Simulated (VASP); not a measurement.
CuTe, 4 atoms in the cell. The structure is orthorhombic, space group Pmmn (No. 59). The conventional cell has a = 3.100 Å, b = 4.020 Å, c = 6.860 Å, α = 90.00°, β = 90.00°, γ = 90.00°. Cu (site symmetry mm2) has 4 Te at 2.54 to 2.73 Å and 4 Cu at 2.63 Å as nearest neighbours. Around Te (site symmetry mm2) lie 4 Cu at 2.54 to 2.73 Å. 

| Property | Result |
| --- | --- |
| Program | VASP 6.6.1 |
| Task | single point |
| Functional | r2SCAN |
| Potentials or basis | VASP PAW PBE potentials, release 64 (Cu, Te) |
| Cutoff | 520 eV |
| k mesh | 6 × 5 × 3 |
| Occupations | gaussian, width 0.05 eV |
| Spin | collinear spin, ferrimagnetic start |
| Starting moments | [0.6, -0.3, 0.0, 0.0] μB |
| Hubbard terms | Cu d U = 7 eV |
| Further INCAR settings | ALGO = Normal; EDIFF = 1e-06 |

Potentials or basis: VASP PAW PBE potentials, release 64 (Cu, Te).

Run with:

```console
$ cat potpaw_PBE.64/Cu/POTCAR potpaw_PBE.64/Te/POTCAR > POTCAR
$ mpirun -np 1 vasp_std > vasp.out
```

Hardware: 1 thread of Intel(R) Xeon(R) 6975P-C (Granite Rapids), with other jobs on the host.

**Question.** How long does it take, and how much memory?

**Answer.** Run time: 2.3 min on 1 thread of Intel(R) Xeon(R) 6975P-C (Granite Rapids), on a shared host, peak memory 0.28 GiB. Counts: scf iterations 19, k points 24.
